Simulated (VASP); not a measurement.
Wanted: the native input for a VASP 6.6.1 run.

- Task: single point
- Functional: PBE
- Potentials or basis: VASP PAW PBE potentials, release 64 (Ba_sv, Cu, S, O)
- Cutoff: 520 eV
- k mesh: 7 × 7 × 5
- Occupations: fermi-dirac, width 0.05 eV
- Spin: no spin polarisation
- Further INCAR settings: ALGO = Normal; EDIFF = 1e-07; NBANDS = 43

The structure of BaCuSO lies in POSCAR:

```
BaCuSO
1.0
    1.9866810000     -6.3595160000      0.0000000000
    1.9866810000      6.3595160000      0.0000000000
    0.0000000000      0.0000000000      6.1436350000
Ba Cu S O
2 2 2 2
Direct
    0.1195360000      0.9115710000      0.2507050000
    0.8875030000      0.0962070000      0.7496310000
    0.6081610000      0.4014860000      0.7482500000
    0.3957640000      0.5997480000      0.2562810000
    0.1888990000      0.8183230000      0.7479190000
    0.8199160000      0.1865370000      0.2556240000
    0.5081330000      0.5077720000      0.0001030000
    0.5123500000      0.5190990000      0.5075820000
```

The cell comes from a database or a generator and needn't be the stable form of this composition.

The cell isn't the ideal one: atoms moved at random, drawn with an rms of 0.05 Å.

These files were run (other wordings do the same):

INCAR

```
PREC = Accurate
ENCUT = 520
EDIFF = 1E-7
ISMEAR = -1
SIGMA = 0.05
LREAL = False
LASPH = True
NELM = 80
ALGO = Normal
ISIF = 2
LWAVE = False
LCHARG = False
GGA = PE
NBANDS = 43
```

KPOINTS

```
Automatic mesh
0
Gamma
  7 7 5
```

Potentials or basis: VASP PAW PBE potentials, release 64 (Ba_sv, Cu, S, O).

Launch:

```sh
$ cat potpaw_PBE.64/Ba_sv/POTCAR potpaw_PBE.64/Cu/POTCAR potpaw_PBE.64/S/POTCAR potpaw_PBE.64/O/POTCAR > POTCAR
$ mpirun -np 1 vasp_std > vasp.out
```

It gave:

```yaml
Pressure: 0.5 GPa
Largest_force: 0.273 eV/Å
Band_gap_on_the_k_mesh: none (metal or under the smearing width)
```

Caveat: the run has no spin polarisation; semilocal functionals often make such compounds metallic where correlation or magnetic order opens a gap, which also shifts bond lengths.

It took 27 min on 1 thread of Intel(R) Xeon(R) Platinum 8259CL CPU @ 2.50GHz (Skylake/Cascade Lake) (shared host), peak memory 0.87 GiB.
